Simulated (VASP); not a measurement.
# NbN with PBEsol: from relaxation to properties, part 2 of 6

What structure does NbN take at this level, and what are its properties? The start is a cell from a database of measured crystal structures.

VASP 6.6.1; PBEsol; plane waves and PAW (Nb_sv, N).

Still holding for the runs below: The k-mesh is coarse for a metal.

So far. Step 2 (Full relaxation (PBEsol)): It ends with forces that vanish by symmetry and a pressure of 0.04 GPa. The volume lies -1.2 % from that of the database's start, which holds the thermal and zero-point expansion of its experiment. Step 3 (Second relaxation): It ends with forces that vanish by symmetry and a pressure of -0.08 GPa. The volume moved by only 0.04 %, so the volume is settled.

## Step 4: Density, ELF and potential (PBEsol)

A single point on the relaxed cell gives a clean self-consistent state, with density, ELF and potential written out.

The input, INCAR:

```
SYSTEM = NbN
PREC = Accurate
ENCUT = 520
EDIFF = 1E-06
NELM = 100
ISMEAR = 0
SIGMA = 0.05
LREAL = .FALSE.
ALGO = Normal
GGA = PS
NBANDS = 24
LASPH = .TRUE.
LORBIT = 11
LWAVE = .FALSE.
LCHARG = .TRUE.
ISIF = 2
LELF = .TRUE.
LVHAR = .TRUE.
```

The input, POSCAR:

```
NbN
1.0
    2.9565991295      0.0000000000      0.0000000000
   -1.4782995648      2.5604899549      0.0000000000
    0.0000000000      0.0000000000      5.5102048565
Nb N
2 2
Direct
    0.3333333333      0.6666666667      0.2500000000
    0.6666666667      0.3333333333      0.7500000000
    0.0000000000      0.0000000000      0.0000000000
    0.0000000000      0.0000000000      0.5000000000
```

The input, KPOINTS:

```
Automatic mesh
0
Gamma
9 9 4
0 0 0
```

The projector-augmented-wave data sets are Nb_sv and N (PBE family, release 64).

Command:

```bash
$ mpirun -np 4 vasp_std
```

The program printed:

```text
[banner, memory and clock lines left out]
running    4 mpi-ranks, on    1 nodes
 distrk:  each k-point on    4 cores,    1 groups
 distr:  one band on    1 cores,    4 groups

 POSCAR found type information on POSCAR NbN
 POSCAR found :  2 types and       4 ions
 [... a notice as in an earlier step ...]

 LDA part: xc-table for (Slater+PW92), standard interpolation
 POSCAR, INCAR and KPOINTS ok, starting setup
 FFT: planning ... GRIDC
 FFT: planning ... GRID_SOFT
 FFT: planning ... GRID
 WAVECAR not read
 entering main loop
       N       E                     dE             d eps       ncg     rms          rms(c)
DAV:   1     0.404459099008E+03    0.40446E+03   -0.20442E+04  1728   0.161E+03
DAV:   2    -0.142027386115E+02   -0.41866E+03   -0.40911E+03  2000   0.609E+02
DAV:   3    -0.485692733361E+02   -0.34367E+02   -0.33950E+02  3096   0.135E+02
DAV:   4    -0.503451692582E+02   -0.17759E+01   -0.17727E+01  2592   0.263E+01
DAV:   5    -0.504193898177E+02   -0.74221E-01   -0.74088E-01  2848   0.544E+00    0.180E+01
DAV:   6    -0.445726938619E+02    0.58467E+01   -0.33861E+01  2632   0.386E+01    0.617E+00
DAV:   7    -0.444456007741E+02    0.12709E+00   -0.25463E+00  2992   0.108E+01    0.396E+00
DAV:   8    -0.444238449206E+02    0.21756E-01   -0.30827E-01  2392   0.373E+00    0.938E-01
DAV:   9    -0.444204506852E+02    0.33942E-02   -0.64533E-02  3152   0.195E+00    0.489E-01
DAV:  10    -0.444205469207E+02   -0.96236E-04   -0.74070E-03  2504   0.835E-01    0.152E-01
DAV:  11    -0.444204730896E+02    0.73831E-04   -0.88032E-04  2392   0.272E-01    0.477E-02
DAV:  12    -0.444204710445E+02    0.20450E-05   -0.32264E-05  2808   0.552E-02    0.276E-02
DAV:  13    -0.444204706291E+02    0.41548E-06   -0.14133E-05  2720   0.429E-02    0.614E-03
DAV:  14    -0.444204703206E+02    0.30846E-06   -0.34797E-06  1848   0.219E-02
   1 F= -.44420470E+02 E0= -.44419947E+02  d E =-.104614E-02
```

The job ended after 11 s (4 MPI ranks of Intel Xeon Platinum 8488C (Sapphire Rapids), shared host; peak memory 0.5 GiB; 41 s of CPU time).

From OUTCAR (step 4):

```text
  LATTYP: Found a hexagonal cell.
 ALAT       =     2.9565991295
 C/A-ratio  =     1.8636969759

 Found     36 irreducible k-points:

   ENCUT  =  520.0 eV  38.22 Ry    6.18 a.u.   5.50  5.50 10.25*2*pi/ulx,y,z

   NELECT =      36.0000    total number of electrons

 E-fermi :  13.7587

 k-point     1 :       0.0000    0.0000    0.0000
  band No.  band energies     occupation
    ...
     15       9.5807      2.00000
     16      10.7888      2.00000
     17      10.9831      2.00000
     18      12.6431      2.00000
     19      12.6431      2.00000
     20      14.0294      0.00000
     21      14.0294      0.00000
     22      14.4184      0.00000
     23      16.3094      0.00000
     24      17.3530      0.00000

 k-point     2 :       0.1111   -0.0000    0.0000
  band No.  band energies     occupation
    ...
     15       9.2023      2.00000
     16      10.5605      2.00000
     17      11.1499      2.00000
     18      11.7845      2.00000
     19      13.0263      2.00000
     20      14.4422      0.00000
     21      15.0147      0.00000
     22      15.2873      0.00000
     23      16.8414      0.00000
     24      17.2577      0.00000

  Total       -0.0191948     -0.0191948     -0.0453981      0.0000000      0.0000000      0.0000000
  in kB       -0.7372436     -0.7372436     -1.7436745      0.0000000      0.0000000      0.0000000
  external PRESSURE =      -1.0727206 kB  Pullay stress =       0.0000000 kB

  energy-cutoff  :      520.00
  volume of cell :       41.71
      direct lattice vectors                 reciprocal lattice vectors
     2.956599129  0.000000000  0.000000000     0.338226441  0.195275127  0.000000000
    -1.478299565  2.560489955  0.000000000     0.000000000  0.390550253  0.000000000
     0.000000000  0.000000000  5.510204856     0.000000000  0.000000000  0.181481456

 POSITION                                       TOTAL-FORCE (eV/Angst)
 -----------------------------------------------------------------------------------
     -0.00000      1.70699      1.37755         0.000000      0.000000      0.000000
      1.47830      0.85350      4.13265        -0.000000      0.000000      0.000000
      0.00000      0.00000      0.00000        -0.000000      0.000000      0.000000
      0.00000      0.00000      2.75510        -0.000000      0.000000      0.000000
 -----------------------------------------------------------------------------------
    total drift:                               -0.000000      0.000000     -0.000000

  FREE ENERGIE OF THE ION-ELECTRON SYSTEM (eV)
  ---------------------------------------------------
  free  energy   TOTEN  =       -44.4204703206 eV

  energy  without entropy=      -44.4194241819  energy(sigma->0) =      -44.41994725

[... 5 parts as in an earlier step ...]

[... 7 further parts left out ...]
```

Numbers from this step:

```
SCF cycles : 14
pressure   : -0.1073 GPa
```

Valence electrons inside each PAW sphere by angular momentum. Sphere charges, by row:

| atom | s (e) | p (e) | d (e) | tot (e) |
| --- | --- | --- | --- | --- |
| Nb1 | 2.157 | 6.071 | 2.459 | 10.69 |
| Nb2 | 2.157 | 6.071 | 2.459 | 10.69 |
| N3 | 1.228 | 2.513 | 0 | 3.741 |
| N4 | 1.228 | 2.513 | 0 | 3.741 |

ELF in the ac plane at fractional y = 0.000, with atoms of N within 0.2 Å of it. It is the smooth field of the valence electrons, not physical close to the nuclei.

Ten even steps from '_' (0.05) to '@' (0.81):
```
::++%%@@@@**::____::**@@@@%%++
%%%%@@@@##==..____..==##@@@@%%
@@@@@@%%++::________::++%%@@@@
@@%%##++::............::++##%%
++++--::....--------....::--++
::........--++****++--........
....____..--**####**--..____..
::........--++****++--........
++++--::....--------....::--++
@@%%##++::............::++##%%
@@@@@@%%++::________::++%%@@@@
%%%%@@@@##==..____..==##@@@@%%
::++%%@@@@**::____::**@@@@%%++
__::##@@@@**--....--**@@@@##::
::++%%@@@@**::____::**@@@@%%++
%%%%@@@@##==..____..==##@@@@%%
@@@@@@%%++::________::++%%@@@@
@@%%##++::............::++##%%
++++--::....--------....::--++
::........--++****++--........
....____..--**####**--..____..
::........--++****++--........
++++--::....--------....::--++
@@%%##++::............::++##%%
@@@@@@%%++::________::++%%@@@@
%%%%@@@@##==..____..==##@@@@%%
::++%%@@@@**::____::**@@@@%%++
__::##@@@@**--....--**@@@@##::
```
Columns run along a (3.0 Å), rows up along c (5.5 Å). Atoms in or near the plane, at fractional coordinates: N at (0.00, 0.00), N at (0.00, 0.50).

Electrostatic potential energy in the ac plane at fractional y = 0.000, with atoms of N within 0.2 Å of it. With pseudopotentials it is smooth inside the atoms' cores, unlike the true potential.

Ten even steps from '0' (-51 eV) to '9' (-1 eV):
```
100699999999600
004899999999840
568999999999986
999998877889999
999997655679999
999986544568999
999986433468999
999986544568999
999997655679999
999998877889999
568999999999986
004899999999840
100699999999600
410599999999501
100699999999600
004899999999840
568999999999986
999998877889999
999997655679999
999986544568999
999986433468999
999986544568999
999997655679999
999998877889999
568999999999986
004899999999840
100699999999600
410599999999501
```
Columns run along a (3.0 Å; values clipped at the 3rd and 97th percentile), rows up along c (5.5 Å). Atoms in or near the plane, at fractional coordinates: N at (0.00, 0.00), N at (0.00, 0.50).

Valence density in the ac plane at fractional y = 0.000, with atoms of N within 0.2 Å of it. It is the smooth field of the valence electrons, not physical close to the nuclei.

Ten even steps from '_' (0.2 e/Å³) to '@' (3.7 e/Å³):
```
@@@@**--..____________..--**@@
%%##==::..____________..::==##
==--::..________________..::--
......____________________....
____________........__________
__________....::::....________
__________..::::::::..________
__________....::::....________
____________........__________
......____________________....
==--::..________________..::--
%%##==::..____________..::==##
@@@@**--..____________..--**@@
@@@@##==..____________..==##@@
@@@@**--..____________..--**@@
%%##==::..____________..::==##
==--::..________________..::--
......____________________....
____________........__________
__________....::::....________
__________..::::::::..________
__________....::::....________
____________........__________
......____________________....
==--::..________________..::--
%%##==::..____________..::==##
@@@@**--..____________..--**@@
@@@@##==..____________..==##@@
```
Columns run along a (3.0 Å), rows up along c (5.5 Å). Atoms in or near the plane, at fractional coordinates: N at (0.00, 0.00), N at (0.00, 0.50).

In this run the pressure is -0.11 GPa, small enough to go on.

## Step 5: Band structure (PBEsol)

The mesh alone shows little of the dispersion and can miss band extrema, so KPOINTS_OPT adds a path through the symmetry points after the self-consistent cycle.

The input, INCAR:

```
SYSTEM = NbN
PREC = Accurate
ENCUT = 520
EDIFF = 1E-06
NELM = 100
ISMEAR = 0
SIGMA = 0.05
LREAL = .FALSE.
ALGO = Normal
GGA = PS
NBANDS = 32
LASPH = .TRUE.
LORBIT = 11
LWAVE = .FALSE.
LCHARG = .FALSE.
KPAR = 4
```

POSCAR is that of step 4.

KPOINTS is that of step 4.

The input, KPOINTS_OPT:

```
Line mode
16
Line-mode
Reciprocal
  0.00000000   0.00000000   0.00000000 GAMMA
  0.50000000   0.00000000   0.00000000 M

  0.50000000   0.00000000   0.00000000 M
  0.33333333   0.33333333   0.00000000 K

  0.33333333   0.33333333   0.00000000 K
  0.00000000   0.00000000   0.00000000 GAMMA

  0.00000000   0.00000000   0.00000000 GAMMA
  0.00000000   0.00000000   0.50000000 A

  0.00000000   0.00000000   0.50000000 A
  0.50000000   0.00000000   0.50000000 L

  0.50000000   0.00000000   0.50000000 L
  0.33333333   0.33333333   0.50000000 H

  0.33333333   0.33333333   0.50000000 H
  0.00000000   0.00000000   0.50000000 A

  0.50000000   0.00000000   0.50000000 L
  0.50000000   0.00000000   0.00000000 M

  0.33333333   0.33333333   0.00000000 K
  0.33333333   0.33333333   0.50000000 H
```

Command:

```bash
$ mpirun -np 4 vasp_std
```

The program printed:

```text
[... set-up lines as in an earlier step ...]
 entering main loop
       N       E                     dE             d eps       ncg     rms          rms(c)
DAV:   1     0.382145767338E+03    0.38215E+03   -0.19055E+04  2304   0.120E+03
DAV:   2    -0.217095213689E+02   -0.40386E+03   -0.38612E+03  2448   0.456E+02
DAV:   3    -0.486490003072E+02   -0.26939E+02   -0.26121E+02  3936   0.101E+02
DAV:   4    -0.503889533420E+02   -0.17400E+01   -0.17188E+01  3432   0.201E+01
DAV:   5    -0.504225479995E+02   -0.33595E-01   -0.33582E-01  3288   0.297E+00    0.180E+01
DAV:   6    -0.446515666962E+02    0.57710E+01   -0.11735E+01  3344   0.289E+01    0.621E+00
DAV:   7    -0.444605266809E+02    0.19104E+00   -0.13991E+00  3176   0.897E+00    0.400E+00
DAV:   8    -0.444243909611E+02    0.36136E-01   -0.29334E-01  3472   0.345E+00    0.819E-01
DAV:   9    -0.444200593087E+02    0.43317E-02   -0.26026E-02  3256   0.115E+00    0.482E-01
DAV:  10    -0.444205741742E+02   -0.51487E-03   -0.52371E-03  3208   0.635E-01    0.105E-01
DAV:  11    -0.444204727635E+02    0.10141E-03   -0.48521E-04  3456   0.207E-01    0.326E-02
DAV:  12    -0.444204705951E+02    0.21684E-05   -0.12554E-05  2864   0.285E-02    0.394E-03
DAV:  13    -0.444204703645E+02    0.23067E-06   -0.81734E-07  2040   0.865E-03
   1 F= -.44420470E+02 E0= -.44419947E+02  d E =-.104637E-02
 Start KPOINTS_OPT (optional k-point list driver)
k-point batch [1-36\144]
       N       E                     dE             ncg
DAV:   1     0.663714683517E+04   -0.35792E+05     2304
DAV:   2    -0.805476970669E+04   -0.14692E+05     2408
DAV:   3    -0.910116021995E+04   -0.10464E+04     4080
DAV:   4    -0.914606742005E+04   -0.44907E+02     3264
DAV:   5    -0.914754432486E+04   -0.14769E+01     3432
DAV:   6    -0.914756977903E+04   -0.25454E-01     3224
DAV:   7    -0.914757047697E+04   -0.69794E-03     3136
DAV:   8    -0.914757050880E+04   -0.31835E-04     2800
DAV:   9    -0.914757050928E+04   -0.47797E-06     1912
[...]
k-point batch [109-144\144]
       N       E                     dE             ncg
DAV:   1     0.620515240222E+04   -0.45760E+05     2304
DAV:   2    -0.815734248883E+04   -0.14362E+05     2472
DAV:   3    -0.913463315085E+04   -0.97729E+03     3904
DAV:   4    -0.918777146124E+04   -0.53138E+02     3464
DAV:   5    -0.918881042532E+04   -0.10390E+01     3296
DAV:   6    -0.918882886831E+04   -0.18443E-01     3376
DAV:   7    -0.918882933352E+04   -0.46521E-03     3104
DAV:   8    -0.918882934121E+04   -0.76870E-05     2928
DAV:   9    -0.918882934149E+04   -0.27692E-06     1856
```

Run time: 29 s. Hardware: 4 MPI ranks; peak memory 0.81 GiB; 1.9 min of CPU time.

OUTCAR, selected parts (step 5):

```text
   k-points           NKPTS =     36   k-points in BZ     NKDIM =     36   number of bands    NBANDS=     32

   NELECT =      36.0000    total number of electrons

 E-fermi :  13.7588

 k-point     1 :       0.0000    0.0000    0.0000
  band No.  band energies     occupation
    ...
     15       9.5809      2.00000
     16      10.7888      2.00000
     17      10.9832      2.00000
     18      12.6431      2.00000
     19      12.6431      2.00000
     20      14.0294      0.00000
     21      14.0294      0.00000
     22      14.4184      0.00000
     23      16.3094      0.00000
     24      17.3531      0.00000
    ...

  Total       -0.0199873     -0.0199873     -0.0453799      0.0000000      0.0000000      0.0000000
  in kB       -0.7676838     -0.7676838     -1.7429749      0.0000000      0.0000000      0.0000000
  external PRESSURE =      -1.0927808 kB  Pullay stress =       0.0000000 kB

 POSITION                                       TOTAL-FORCE (eV/Angst)
 -----------------------------------------------------------------------------------
     -0.00000      1.70699      1.37755         0.000000     -0.000000      0.000000
      1.47830      0.85350      4.13265        -0.000000      0.000000      0.000000
      0.00000      0.00000      0.00000        -0.000000      0.000000      0.000000
      0.00000      0.00000      2.75510        -0.000000      0.000000      0.000000
 -----------------------------------------------------------------------------------
    total drift:                               -0.000000      0.000000     -0.000000

  FREE ENERGIE OF THE ION-ELECTRON SYSTEM (eV)
  ---------------------------------------------------
  free  energy   TOTEN  =       -44.4204703645 eV

  energy  without entropy=      -44.4194239956  energy(sigma->0) =      -44.41994718

[... 9 parts as in an earlier step ...]

[... 7 further parts left out ...]
```

Spin-orbit coupling is off here; it would split degenerate levels.

Numbers from this step:

* SCF cycles: 13
* bands: 32
* pressure: -0.1093 GPa

The electronic bands at the labelled points (eV, zero at the Fermi level; # counts the bands kept):

| point | #5 | #6 | #7 | #8 | #9 | #10 | #11 | #12 |
| --- | --- | --- | --- | --- | --- | --- | --- | --- |
| Γ | -4.18 | -2.97 | -2.78 | -1.12 | -1.12 | 0.27 | 0.27 | 0.66 |
| 0.47 of the way | -4.51 | -3.47 | -3.25 | -1.30 | 0.50 | 1.43 | 1.87 | 2.80 |
| M | -4.07 | -3.65 | -3.58 | 0.63 | 1.38 | 1.83 | 3.11 | 3.46 |
| 0.47 of the way | -4.92 | -4.36 | -2.71 | 0.19 | 2.22 | 2.56 | 2.66 | 2.84 |
| K | -6.51 | -5.10 | -0.84 | -0.84 | 1.97 | 2.17 | 2.17 | 3.41 |
| 0.53 of the way | -4.48 | -3.79 | -3.15 | -1.32 | 1.13 | 1.76 | 1.98 | 2.58 |
| Γ | -4.18 | -2.97 | -2.78 | -1.12 | -1.12 | 0.27 | 0.27 | 0.66 |
| 0.53 of the way | -4.54 | -4.54 | -1.12 | -0.39 | -0.39 | 0.53 | 0.64 | 0.64 |
| A | -4.98 | -4.98 | -0.02 | -0.02 | 0.66 | 0.66 | 0.66 | 0.66 |
| 0.47 of the way | -4.95 | -4.95 | -1.60 | -1.60 | 0.90 | 0.90 | 1.61 | 1.61 |
| L | -5.19 | -5.19 | -1.35 | -1.35 | 2.93 | 2.93 | 3.45 | 3.45 |
| 0.53 of the way | -5.09 | -5.09 | -1.09 | -1.09 | 2.25 | 2.25 | 3.56 | 3.56 |
| H | -5.01 | -5.01 | -0.66 | -0.66 | 1.74 | 1.74 | 3.48 | 3.48 |
| 0.53 of the way | -4.98 | -4.98 | -1.87 | -1.87 | 1.63 | 1.63 | 1.75 | 1.75 |
| A | -4.98 | -4.98 | -0.02 | -0.02 | 0.66 | 0.66 | 0.66 | 0.66 |
| jump to L | -5.19 | -5.19 | -1.35 | -1.35 | 2.93 | 2.93 | 3.45 | 3.45 |
| 0.53 of the way | -5.15 | -4.08 | -2.73 | -0.05 | 2.15 | 2.22 | 3.27 | 3.41 |
| M | -4.07 | -3.65 | -3.58 | 0.63 | 1.38 | 1.83 | 3.11 | 3.46 |
| jump to K | -6.51 | -5.10 | -0.84 | -0.84 | 1.97 | 2.17 | 2.17 | 3.41 |
| 0.47 of the way | -5.64 | -5.45 | -0.76 | -0.76 | 1.98 | 1.98 | 2.52 | 3.60 |
| H | -5.01 | -5.01 | -0.66 | -0.66 | 1.74 | 1.74 | 3.48 | 3.48 |

Of the projections kept (Nb, N), the largest for each band there; the rest of the weight can lie on other orbitals:

| point | #5 | #6 | #7 | #8 | #9 | #10 | #11 | #12 |
| --- | --- | --- | --- | --- | --- | --- | --- | --- |
| Γ | N 0.73 | Nb 1.00 | N 0.94 | Nb 1.00 | Nb 1.00 | Nb 1.00 | Nb 1.00 | Nb 0.69 |
| M | Nb 0.98 | N 0.84 | N 0.87 | Nb 0.80 | Nb 0.81 | Nb 1.00 | Nb 0.97 | Nb 0.77 |
| K | N 0.62 | N 0.61 | Nb 0.83 | Nb 0.83 | Nb 0.91 | Nb 0.95 | Nb 0.95 | Nb 0.83 |
| Γ | N 0.73 | Nb 1.00 | N 0.94 | Nb 1.00 | Nb 1.00 | Nb 1.00 | Nb 1.00 | Nb 0.69 |
| A | N 0.57 | N 0.57 | Nb 0.66 | Nb 0.66 | Nb 0.93 | Nb 0.93 | Nb 0.93 | Nb 0.93 |
| L | N 0.63 | N 0.63 | Nb 0.71 | Nb 0.71 | Nb 0.94 | Nb 0.94 | Nb 0.88 | Nb 0.88 |

There is no gap at this level.

[end of part 2 of 6]

[Lines on the potential files, build, host, timing and source positions are cut from VASP's logs without a mark.]

[Logs are printed without paths, hosts, clocks, repeated set-up lines and the standing remarks that a program may print on its own settings, such as how far it seeks lower states.]

[Hosts, paths, dates, database ids (printed as entryN), source tags and the programs' standing remarks are cut or masked in the printed files.]

[A measured line is paired with the nearest computed mode of its activity, which favours agreement.]

[In band tables of VASP the shares of atoms and orbitals are scaled to a sum of 1 inside the atoms' spheres.]
